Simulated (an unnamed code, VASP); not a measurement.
## Cross-check of ZnGa25P18O84 (amorphous 59Ga2O3-41P2O5 (mol %)) between VASP and the unnamed code

One calculation is typed for both programs; each brings its own data sets. How far apart do they land? Of the first pair: The structure shown is the start of the unnamed-code relaxation below; VASP solves that cell, so the two are compared at the walk's first step.

Program: the unnamed code. Level of theory: plane waves, with VASP 6.6.1 beside it; PBE. Results are calculated unless marked as measured.

## Step 1: The starting structure

The cell holds 128 atoms: 25 Ga, 1 Zn, 18 P and 84 O. Cell: a = 11.458 Å, b = 11.458 Å, c = 11.458 Å, α = 90.0°, β = 90.0°, γ = 90.0°. It derives from Ga13P9O42 (amorphous 59Ga2O3-41P2O5 (mol %)). As first built, before any earlier steps moved the atoms or strained the cell (in the runner's words): 128 atoms (26 Fe, 18 P, 84 O) placed at random at 3.33 g/cm^3, melted at 5000 K for 10 ps at fixed volume with the Morse and Coulomb pair potential with partial charges (Pedone, Malavasi, Menziani, Cormack and Segre, J. Phys. Chem. B 110, 11780 (2006)). Quenched from 5000 K to 300 K at 100 K/ps and fixed volume, held 10 ps at zero pressure, then minimised at fixed cell. Then Fe was replaced by Ga and the cell scaled by 1.005 (the potential has no terms for the new elements, so the cell is a start for a DFT relaxation). Nearest the centre at fractional (0.463, 0.389, 0.629): Zn26 at 0.00 Å, O61 at 1.94 Å, O123 at 1.94 Å, O90 at 1.95 Å, O95 at 1.96 Å, O83 at 1.98 Å, O103 at 2.77 Å, Ga20 at 3.00 Å.

## Step 2: unnamed code: relaxation, PBE

The unnamed code runs on its default PAW (the set named soft_2) files.

The two programs are compared at the cell with which this relaxation starts, whose forces are those of its first step.

input.yaml

```yaml
crystal:
  lattice:
    - [11.45846, 0.0, 0.0]
    - [0.0, 11.45846, 0.0]
    - [0.0, 0.0, 11.45846]
  atoms:
    - { symbol: Ga, position: [0.93234, 0.63985, 0.54546] }
    - { symbol: Ga, position: [0.77943, 0.38553, 0.14169] }
[... 1 atom line left out ...]
    - { symbol: Ga, position: [0.38481, 0.09463, 0.69551] }
[... 3 atom lines left out ...]
    - { symbol: Ga, position: [0.6499, 0.62517, 0.41344] }
[... 3 atom lines left out ...]
    - { symbol: Ga, position: [0.48771, 0.52329, 0.90225] }
[... 1 atom line left out ...]
    - { symbol: Zn, position: [0.46332, 0.38923, 0.62902], spin: 0.6 }
    - { symbol: Ga, position: [0.23979, 0.39782, 0.81354] }
[... 2 atom lines left out ...]
    - { symbol: Ga, position: [0.74649, 0.65386, 0.99384] }
    - { symbol: Ga, position: [0.75184, 0.41594, 0.86861] }
    - { symbol: Ga, position: [0.59934, 0.22278, 0.87698] }
[... 5 atom lines left out ...]
    - { symbol: Ga, position: [0.86699, 0.04949, 0.32885] }
    - { symbol: P, position: [0.64393, 0.18599, 0.61155] }
    - { symbol: P, position: [0.18602, 0.52886, 0.51426] }
[... 1 atom line left out ...]
    - { symbol: P, position: [0.12545, 0.17951, 0.69155] }
[... 2 atom lines left out ...]
    - { symbol: P, position: [0.48956, 0.40977, 0.35341] }
    - { symbol: P, position: [0.67364, 0.56496, 0.66143] }
[... 3 atom lines left out ...]
    - { symbol: P, position: [0.29978, 0.73815, 0.60535] }
[... 7 atom lines left out ...]
    - { symbol: O, position: [0.59779, 0.486, 0.35116] }
[... 2 atom lines left out ...]
    - { symbol: O, position: [0.22441, 0.09975, 0.73905] }
[... 5 atom lines left out ...]
    - { symbol: O, position: [0.43209, 0.20619, 0.87903] }
    - { symbol: O, position: [0.29088, 0.62221, 0.52494] }
    - { symbol: O, position: [0.4143, 0.99308, 0.56933] }
[... 3 atom lines left out ...]
    - { symbol: O, position: [0.39205, 0.44861, 0.77013], spin: 0.6 }
[... 2 atom lines left out ...]
    - { symbol: O, position: [0.13812, 0.18626, 0.55608] }
[... 9 atom lines left out ...]
    - { symbol: O, position: [0.2435, 0.28694, 0.34188] }
[... 1 atom line left out ...]
    - { symbol: O, position: [0.59027, 0.3922, 0.8784] }
    - { symbol: O, position: [0.61088, 0.1021, 0.50442] }
[... 5 atom lines left out ...]
    - { symbol: O, position: [0.4165, 0.41513, 0.46459], spin: 0.6 }
[... 2 atom lines left out ...]
    - { symbol: O, position: [0.6352, 0.65306, 0.75569] }
    - { symbol: O, position: [0.43098, 0.75224, 0.63186] }
[... 2 atom lines left out ...]
    - { symbol: O, position: [0.37827, 0.24303, 0.61341], spin: 0.6 }
[... 4 atom lines left out ...]
    - { symbol: O, position: [0.60843, 0.3101, 0.58589], spin: 0.6 }
    - { symbol: O, position: [0.41411, 0.68678, 0.88114] }
[... 1 atom line left out ...]
    - { symbol: O, position: [0.24715, 0.2932, 0.9449] }
    - { symbol: O, position: [0.75758, 0.47716, 0.71887] }
[... 3 atom lines left out ...]
    - { symbol: O, position: [0.22822, 0.42249, 0.58523] }
[... 1 atom line left out ...]
    - { symbol: O, position: [0.57287, 0.1419, 0.7222] }
[... 2 atom lines left out ...]
    - { symbol: O, position: [0.1264, 0.30309, 0.74662] }
    - { symbol: O, position: [0.17482, 0.49696, 0.38667] }
[... 2 atom lines left out ...]
    - { symbol: O, position: [0.40545, 0.45764, 0.25248] }
    - { symbol: O, position: [0.84309, 0.36508, 0.50262] }
[... 1 atom line left out ...]
    - { symbol: O, position: [0.18974, 0.53573, 0.88372] }
[... 1 atom line left out ...]
    - { symbol: O, position: [0.51131, 0.70778, 0.39029] }
[... 1 atom line left out ...]
    - { symbol: O, position: [0.51771, 0.28465, 0.31874] }
[... 3 atom lines left out ...]
    - { symbol: O, position: [0.56158, 0.52376, 0.60128], spin: 0.6 }
[... 3 atom lines left out ...]
    - { symbol: O, position: [0.74462, 0.61667, 0.55099] }
    - { symbol: O, position: [0.77289, 0.16259, 0.62955] }
magnetization:
  spin_polarized: true
kpoints:
  mp_grid: { grid: [1, 1, 1] }
hamiltonian:
  xc: pbe
scf:
  occupations: { method: fermi_dirac, width: 0.025 }
  lower_state_search: "off"
output:
  forces: true
  eigenvalues: true
relax:
  f_tol: 0.05
  max_steps: 90
```

On the command line:

```sh
> dft run input.yaml --threads 4 --pin off --max-ram 8192MiB --backend cpu --events-out ev --progress --plain --runs-dir out
```

Numbers of over 12 decimals in the logs are rounded to 6 here.

The program printed:

```text
Engine: dft, aarch64-unknown-linux-gnu
Pseudopotentials: kind: paw
Pseudopotential: Ga, paw, valence charge 13, recommended cutoff 420 eV (normal), Ga.paw
Pseudopotential: Zn, paw, valence charge 12, recommended cutoff 420 eV (normal), Zn.paw
Pseudopotential: P, paw, valence charge 5, recommended cutoff 420 eV (normal), P.paw
Pseudopotential: O, paw, valence charge 6, recommended cutoff 420 eV (normal), O.paw
Functional definition: PBE
  parameter kappa = 0.804
  parameter beta = 0.066725
  exchange = pbe_x(kappa = kappa, mu = beta*pi^2/3)
  correlation = pbe_c(beta = beta)
Crystal: 128 atoms, lattice volume = 1504.453 Å³
Basis set: ecut = 420 eV, 29423 PW (Γ), exchange–correlation on 160×160×160 points (8 copies of the dense FFT grid, shifted against one another)
Bands: 596, of which v1, the nominal top of the filled ones, is band 466 counted from 1 (465 counted from 0)
Symmetry: 1 space group operations
Space group: P1 (ITA 1), of the structure as read, at distance tolerance 1.1e-4 Å
Magnetic group: BNS 1.1 (UNI 1), of the structure as read, at distance tolerance 1.1e-4 Å
k-points: 1
Non-local potential: Ga, projectors of the file, l = 0: 2, l = 1: 2, l = 2: 3, l = 3: 1
Non-local potential: Zn, projectors of the file, l = 0: 2, l = 1: 2, l = 2: 3, l = 3: 1
Non-local potential: P, projectors of the file, l = 0: 2, l = 1: 2, l = 2: 2
Non-local potential: O, projectors of the file, l = 0: 2, l = 1: 2, l = 2: 1
PAW form: soft (Blöchl's): semilocal exchange-correlation on the pseudo side does not see the compensation charge
PAW one-centre angular grid: Ga, 590 points (default); XC on 64 Gauss nodes
PAW one-centre angular grid: Zn, 590 points (default); XC on 64 Gauss nodes
PAW one-centre angular grid: P, 110 points (default); XC on 64 Gauss nodes
PAW one-centre angular grid: O, 110 points (default); XC on 64 Gauss nodes
Initial density: superposition of atomic densities (chi_scale 0.1, normalization cell, long waves 22 % of neutral atoms (reshape's long-wave potential 1.22 eV rms, cloud 1.88 Å wide))
Starting moments: Σ|m| = 3.6 μB on 6 of 128 sites
Initial wavefunctions: pseudopotential atomic-orbital guess
Functional: x = pbe(κ = 0.804, μ = 0.219515), c = pbe(β = 0.066725)
SCF iter   1: F=—  HF=-159256.382390 eV  |F-HF|=—  |Δ(HF+E_count)|=         —  Δρ=6.44e-2 (↑5.94e-2 ↓6.44e-2)  dr2=1.87e2  dr2_m=1.96e0  M=0.091 μB ∫|m|=0.728 μB  β_m=0.30  ethr=3.10e-3  ⟨swp⟩=7.0  Hψ=5496  notcnv=0  defer=1
preconditioner: auto → Kerker (q_TF=auto, 2.519 Å⁻¹)  [metal: Δε(μ)=0.009 eV  Ē_g=18.643 eV  σ=0.025 eV  W_gap=0.09  n_scr=436 (ndim 8)  ℏωp=29.2 eV  f_vac=0.062  D(μ)=20.41/eV (n_scr^D=92)]
spin=Collinear: Kerker preconditioning applied to the charge; magnetization (m = ρ↑ − ρ↓) channel mixes plain (no charge-response kernel on spin).
SCF iter   2: F=—  HF=-159224.069332 eV  |F-HF|=—  |Δ(HF+E_count)|=    3.23e1  Δρ=4.06e-2 (↑3.78e-2 ↓4.06e-2)  dr2=8.87e1  dr2_m=1.04e0  M=0.322 μB ∫|m|=0.823 μB  β_m=0.30  ethr=3.10e-3  ⟨swp⟩=2.0  Hψ=2161  notcnv=0  defer=252
SCF iter   3: F=—  HF=-159203.536261 eV  |F-HF|=—  |Δ(HF+E_count)|=    2.05e1  Δρ=1.76e-2 (↑1.76e-2 ↓1.70e-2)  dr2=2.78e1  dr2_m=5.28e-1  M=0.283 μB ∫|m|=0.735 μB  β_m=0.30  ethr=3.10e-3  ⟨swp⟩=3.0  Hψ=2081  notcnv=0  defer=252
SCF iter   4: F=—  HF=-159199.052005 eV  |F-HF|=—  |Δ(HF+E_count)|=    4.48e0  Δρ=1.29e-2 (↑7.77e-3 ↓1.29e-2)  dr2=1.57e1  dr2_m=6.03e-1  M=0.892 μB ∫|m|=1.259 μB  β_m=0.30  ethr=2.98e-3  ⟨swp⟩=2.0  Hψ=1549  notcnv=0  defer=252
SCF iter   5: F=—  HF=-159197.828426 eV  |F-HF|=—  |Δ(HF+E_count)|=    1.22e0  Δρ=9.05e-3 (↑6.47e-3 ↓9.05e-3)  dr2=1.05e1  dr2_m=3.32e-1  M=0.998 μB ∫|m|=1.279 μB  β_m=0.30  ethr=1.69e-3  ⟨swp⟩=2.5  Hψ=1169  notcnv=0  defer=252
SCF iter   6: F=—  HF=-159197.006609 eV  |F-HF|=—  |Δ(HF+E_count)|=   8.22e-1  Δρ=9.56e-3 (↑6.55e-3 ↓9.56e-3)  dr2=5.69e0  dr2_m=1.06e-1  M=0.939 μB ∫|m|=1.113 μB  β_m=0.30  ethr=1.13e-3  ⟨swp⟩=2.5  Hψ=1554  notcnv=0  defer=252
SCF iter   7: F=—  HF=-159196.894994 eV  |F-HF|=—  |Δ(HF+E_count)|=   1.12e-1  Δρ=8.81e-3 (↑3.86e-3 ↓8.81e-3)  dr2=6.50e0  dr2_m=2.39e-1  M=1.000 μB ∫|m|=1.198 μB  β_m=0.30  ethr=6.11e-4  ⟨swp⟩=2.5  Hψ=1931  notcnv=0  defer=252
SCF iter   8: F=—  HF=-159195.816276 eV  |F-HF|=—  |Δ(HF+E_count)|=    1.08e0  Δρ=8.45e-3 (↑4.08e-3 ↓8.45e-3)  dr2=3.81e0  dr2_m=1.16e-1  M=0.975 μB ∫|m|=1.149 μB  β_m=0.30  ethr=6.11e-4  ⟨swp⟩=4.0  Hψ=1247  notcnv=0  defer=252
SCF iter   9: F=—  HF=-159195.555534 eV  |F-HF|=—  |Δ(HF+E_count)|=   2.61e-1  Δρ=3.87e-3 (↑3.73e-3 ↓3.87e-3)  dr2=1.29e0  dr2_m=1.56e-2  M=0.834 μB ∫|m|=0.962 μB  β_m=0.30  ethr=4.09e-4  ⟨swp⟩=3.0  Hψ=1382  notcnv=0  defer=252
SCF iter  10: F=—  HF=-159195.676054 eV  |F-HF|=—  |Δ(HF+E_count)|=   1.21e-1  Δρ=3.52e-3 (↑2.60e-3 ↓3.52e-3)  dr2=1.35e0  dr2_m=1.15e-2  M=0.994 μB ∫|m|=1.106 μB  β_m=0.30  ethr=1.39e-4  ⟨swp⟩=2.5  Hψ=1719  notcnv=0  defer=252
[...]
- { symbol: Ga, position: [0.128387, 0.385609, 0.275706] }
    - { symbol: Ga, position: [0.311347, 0.181063, 0.241422] }
    - { symbol: Ga, position: [0.236430, 0.748956, 0.196879] }
    - { symbol: Ga, position: [0.084239, 0.848835, 0.994318] }
    - { symbol: Ga, position: [0.864953, 0.038382, 0.325414] }
    - { symbol: P, position: [0.647226, 0.187824, 0.607550] }
    - { symbol: P, position: [0.187597, 0.528409, 0.516702] }
    - { symbol: P, position: [0.127108, 0.996616, 0.245986] }
    - { symbol: P, position: [0.126607, 0.184416, 0.690477] }
    - { symbol: P, position: [0.345805, 0.513620, 0.141113] }
    - { symbol: P, position: [0.660719, 0.141475, 0.110741] }
    - { symbol: P, position: [0.488443, 0.404954, 0.349216] }
    - { symbol: P, position: [0.682330, 0.570077, 0.656022] }
    - { symbol: P, position: [0.00599711, 0.639728, 0.280561] }
    - { symbol: P, position: [0.863599, 0.316885, 0.369105] }
    - { symbol: P, position: [0.796606, 0.777518, 0.234524] }
    - { symbol: P, position: [0.298743, 0.738189, 0.607374] }
    - { symbol: P, position: [0.939136, 0.699474, 0.835414] }
    - { symbol: P, position: [0.333664, 0.957360, 0.928689] }
    - { symbol: P, position: [0.012034, 0.284486, 0.051716] }
    - { symbol: P, position: [0.488799, 0.811476, 0.310609] }
    - { symbol: P, position: [0.844975, 0.894958, 0.545852] }
    - { symbol: P, position: [0.339650, 0.207909, 0.976638] }
    - { symbol: O, position: [0.773637, 0.257768, 0.856286] }
    - { symbol: O, position: [0.596667, 0.481995, 0.338879] }
    - { symbol: O, position: [0.00584638, 0.545244, 0.182410] }
    - { symbol: O, position: [0.608102, 0.835572, 0.908958] }
    - { symbol: O, position: [0.223064, 0.100397, 0.736026] }
    - { symbol: O, position: [0.785231, 0.088263, 0.123113] }
    - { symbol: O, position: [-0.000166904, 0.037710, 0.238666] }
    - { symbol: O, position: [0.146553, 0.884328, 0.167341] }
    - { symbol: O, position: [0.810090, 0.031104, 0.868032] }
    - { symbol: O, position: [0.934439, 0.750404, 0.234307] }
    - { symbol: O, position: [0.431093, 0.209180, 0.879108] }
    - { symbol: O, position: [0.290232, 0.623885, 0.525159] }
    - { symbol: O, position: [0.416288, 0.988393, 0.567292] }
    - { symbol: O, position: [0.738725, 0.684851, 0.309926] }
    - { symbol: O, position: [0.801931, 0.409968, 0.291572] }
    - { symbol: O, position: [0.225599, 0.716755, 0.715919] }
    - { symbol: O, position: [0.391106, 0.460061, 0.774703] }
    - { symbol: O, position: [0.351545, 0.832959, 0.304754] }
    - { symbol: O, position: [0.535173, 0.920163, 0.379329] }
    - { symbol: O, position: [0.138767, 0.194718, 0.555555] }
    - { symbol: O, position: [0.387254, 0.220317, 0.101916] }
    - { symbol: O, position: [0.080710, 0.577159, 0.577142] }
    - { symbol: O, position: [0.582253, 0.621176, 0.00557524] }
    - { symbol: O, position: [0.377936, 0.088719, 0.357410] }
[...]
- { symbol: O, position: [0.848324, 0.912240, 0.679084] }
    - { symbol: O, position: [0.245502, 0.835489, 0.534526] }
    - { symbol: O, position: [0.577416, 0.536431, 0.577892] }
    - { symbol: O, position: [0.760954, 0.764107, 0.106549] }
    - { symbol: O, position: [0.163646, 0.705084, 0.035732] }
    - { symbol: O, position: [0.608453, 0.108684, 0.990905] }
    - { symbol: O, position: [0.760817, 0.622756, 0.552163] }
    - { symbol: O, position: [0.775617, 0.159881, 0.627914] }
```

The job ended after 19 min (4 threads of Arm Neoverse V2, shared host; peak memory 4.4 GiB).

## Step 3: VASP: single point, PBE, start cell, pair 1

The same cell, functional, mesh and smearing now go to VASP, with its own data sets.

Lines of VASP's logs that name or quote its potential files are left out.

INCAR

```
SYSTEM = ZnGa25P18O84
PREC = Accurate
ENCUT = 520
EDIFF = 1E-06
NELM = 200
ISMEAR = -1
SIGMA = 0.025
LREAL = Auto
ALGO = Normal
GGA = PE
NBANDS = 560
ISPIN = 2
MAGMOM = 0 -0 -0 0 -0 0 0 0 -0 -0 0 0 0 0 -0 0 0 -0 -0 0 0 -0 0 0 0 0 0 -0 0 -0 -0 -0 0 -0 -0 -0.01 -0 0 -0 -0 -0 -0 -0 -0 -0 0 0 0 0 0 0 0 0 0 0 0 0 0 0.02 0 0 0 -0 0 0 0 0 -0 0 0 0 0.03 0 0 -0 0 0 0 0 0 0 0 -0 0 0 0 0 0 0 0.01 0 -0 -0 0 0.04 -0 0 0 -0 0 0.03 0 0 0 0 0 0 0 0 0.02 0 -0 0.39 -0 0 0 0 -0 0 0.17 0 0 0 0 -0 0 0 0
LORBIT = 11
LWAVE = .FALSE.
LCHARG = .FALSE.
ISIF = 2
LASPH = .TRUE.
GGA_COMPAT = .FALSE.
NCORE = 4
```

POSCAR

```
ZnGa25P18O84
1.0
   11.4584600000      0.0000000000      0.0000000000
    0.0000000000     11.4584600000      0.0000000000
    0.0000000000      0.0000000000     11.4584600000
Ga Zn P O
25 1 18 84
Direct
    0.9323416934      0.6398503813      0.5454572429
    0.7794328383      0.3855317381      0.1416857065
[... 1 atom line left out ...]
    0.3848073825      0.0946287721      0.6955123114
[... 3 atom lines left out ...]
    0.6499040883      0.6251712708      0.4134412478
[... 3 atom lines left out ...]
    0.4877095177      0.5232902153      0.9022503897
[... 1 atom line left out ...]
    0.2397878947      0.3978196023      0.8135386431
    0.5374980582      0.1240917191      0.3562607890
[... 2 atom lines left out ...]
    0.7518375070      0.4159372202      0.8686071252
    0.5993388291      0.2227786282      0.8769764872
    0.2604189394      0.2804478089      0.5035231611
[... 5 atom lines left out ...]
    0.4633170601      0.3892320609      0.6290199556
    0.6439259726      0.1859935803      0.6115481487
    0.1860197618      0.5288581537      0.5142575878
[... 1 atom line left out ...]
    0.1254531586      0.1795092883      0.6915501734
[... 2 atom lines left out ...]
    0.4895596790      0.4097671066      0.3534070023
    0.6736420077      0.5649624819      0.6614326882
[... 3 atom lines left out ...]
    0.2997785043      0.7381532946      0.6053518536
[... 7 atom lines left out ...]
    0.5977941189      0.4859989911      0.3511641180
[... 2 atom lines left out ...]
    0.2244106102      0.0997516246      0.7390521938
[... 5 atom lines left out ...]
    0.4320912234      0.2061882661      0.8790273737
    0.2908767845      0.6222127581      0.5249396516
    0.4142965110      0.9930828401      0.5693260700
[... 3 atom lines left out ...]
    0.3920509388      0.4486117681      0.7701296684
[... 2 atom lines left out ...]
    0.1381162914      0.1862641228      0.5560782164
[... 9 atom lines left out ...]
    0.2434969446      0.2869408280      0.3418784025
[... 1 atom line left out ...]
    0.5902712930      0.3921993008      0.8783990170
    0.6108761561      0.1020992350      0.5044220602
[... 5 atom lines left out ...]
    0.4164957595      0.4151343200      0.4645912278
[... 2 atom lines left out ...]
    0.6351987963      0.6530633261      0.7556861917
    0.4309828720      0.7522389571      0.6318562878
[... 2 atom lines left out ...]
    0.3782707275      0.2430344043      0.6134070372
[... 4 atom lines left out ...]
    0.6084325468      0.3101027538      0.5858902505
    0.4141132403      0.6867764080      0.8811393503
[... 1 atom line left out ...]
    0.2471536315      0.2931982134      0.9449001000
    0.7575799889      0.4771583616      0.7188662351
[... 3 atom lines left out ...]
    0.2282156590      0.4224913296      0.5852269851
[... 1 atom line left out ...]
    0.5728693036      0.1419038859      0.7222000164
[... 2 atom lines left out ...]
    0.1263956937      0.3030861041      0.7466186556
    0.1748227947      0.4969603245      0.3866662710
[... 2 atom lines left out ...]
    0.4054471543      0.4576356683      0.2524772090
    0.8430888619      0.3650839642      0.5026242619
[... 1 atom line left out ...]
    0.1897375389      0.5357264414      0.8837225945
[... 1 atom line left out ...]
    0.5113078023      0.7077827212      0.3902880492
[... 1 atom line left out ...]
    0.5177135496      0.2846543078      0.3187426583
[... 3 atom lines left out ...]
    0.5615763375      0.5237614828      0.6012762623
[... 3 atom lines left out ...]
    0.7446201322      0.6166710012      0.5509902727
    0.7728874561      0.1625872936      0.6295523133
```

KPOINTS

```
Automatic mesh
0
Gamma
1 1 1
0 0 0
```

PAW data sets: Ga_d, Zn, P and O (PBE family, release 64).

On the command line:

```sh
> mpirun -np 16 vasp_gam
```

The program printed:

```text
[banner, memory and clock lines left out]
running   16 mpi-ranks, on    1 nodes
[...]
LDA part: xc-table for (Slater+PW92), standard interpolation
 POSCAR, INCAR and KPOINTS ok, starting setup
[...]
entering main loop
       N       E                     dE             d eps       ncg     rms          rms(c)
DAV:   1     0.266225234529E+05    0.26623E+05   -0.34408E+05  2240   0.283E+03
DAV:   2     0.608596033529E+04   -0.20537E+05   -0.19471E+05  2240   0.878E+02
DAV:   3    -0.147634177362E+03   -0.62336E+04   -0.58567E+04  3088   0.368E+02
DAV:   4    -0.917043804772E+03   -0.76941E+03   -0.75607E+03  3136   0.139E+02
[...]
DAV:  25    -0.830571781199E+03   -0.64783E-05   -0.65803E-05  2896   0.231E-02    0.198E-02
DAV:  26    -0.830571783012E+03   -0.18133E-05   -0.13914E-05  2760   0.112E-02    0.167E-02
DAV:  27    -0.830571782788E+03    0.22465E-06   -0.82910E-06  2208   0.872E-03
   1 F= -.83057178E+03 E0= -.83055847E+03  d E =-.266222E-01  mag=     0.9795
```

OUTCAR, selected parts (step 3):

```text
 magnetization (x)
# of ion       s       p       d       tot
------------------------------------------
    1       -0.000   0.000   0.000   0.000
    2       -0.000  -0.000   0.000  -0.000
    3       -0.000  -0.000   0.000  -0.000
    4       -0.001   0.000   0.003   0.002
    5       -0.000  -0.000   0.000  -0.000
    6       -0.000  -0.000   0.000  -0.000
[...]
126        0.000   0.001   0.000   0.001
  127        0.000   0.006   0.000   0.006
  128        0.000   0.005   0.000   0.005
--------------------------------------------------
tot          0.002   0.719   0.120   0.841
```

The run ends at a pressure of 3.03 GPa, with forces up to 2.0 eV/Å.

## Step 4: Comparison

Known differences besides the potentials themselves: VASP starts from the moments at which the unnamed code ended; the cutoff is 420 eV in the unnamed code and 520 eV in VASP (PREC = Accurate, projectors in real space). Total energies have different zeros and are not compared.

Forces on 10 of the 128 atoms, those with the largest forces and the largest differences (eV/Å; atoms numbered as in POSCAR):

```csv
atom,"unnamed code x, y, z","VASP x, y, z"
P33,"-0.691, -0.007, 0.986","-0.684, 0.003, 0.904"
P36,"-0.218, -0.662, -1.892","-0.204, -0.665, -1.883"
O61,"-0.627, 0.459, 1.118","-0.634, 0.483, 1.148"
O66,"-0.204, 0.043, -0.013","-0.103, -0.007, -0.086"
O73,"0.022, 0.005, 0.017","0.034, 0.068, 0.143"
O83,"0.032, 0.017, -1.287","0.044, 0.012, -1.383"
O90,"-0.466, -0.948, 0.015","-0.475, -0.993, 0.018"
O95,"1.047, -0.726, -0.395","1.101, -0.811, -0.396"
O109,"-0.174, -0.071, -0.224","-0.169, -0.035, -0.099"
O123,"0.837, 0.745, -0.049","0.931, 0.813, -0.038"
```

The forces differ by 45 meV/Å r.m.s., which is 18.0 % of the r.m.s. force of 0.249 eV/Å (both taken over all components). Moments aren't recorded for both runs of this pair, so they may hold unlike magnetic states.

## Step 5: unnamed code: relaxation, PBE

This run makes the geometry at which the two programs are then compared.

The structure compared here is the end of the unnamed-code relaxation.

This is the run of step 2 again, met here at its other cell.

(Continued in part 2 of 2.)

[Lines on the potential files, build, host, timing and source positions are cut from VASP's logs without a mark.]

[Logs are printed without paths, hosts, clocks, repeated set-up lines and the standing remarks that a program may print on its own settings, such as how far it seeks lower states.]

[Hosts, paths, dates, database ids (printed as entryN), source tags and the programs' standing remarks are cut or masked in the printed files.]

[VASP runs that did not converge can be left out without a line of their own.]
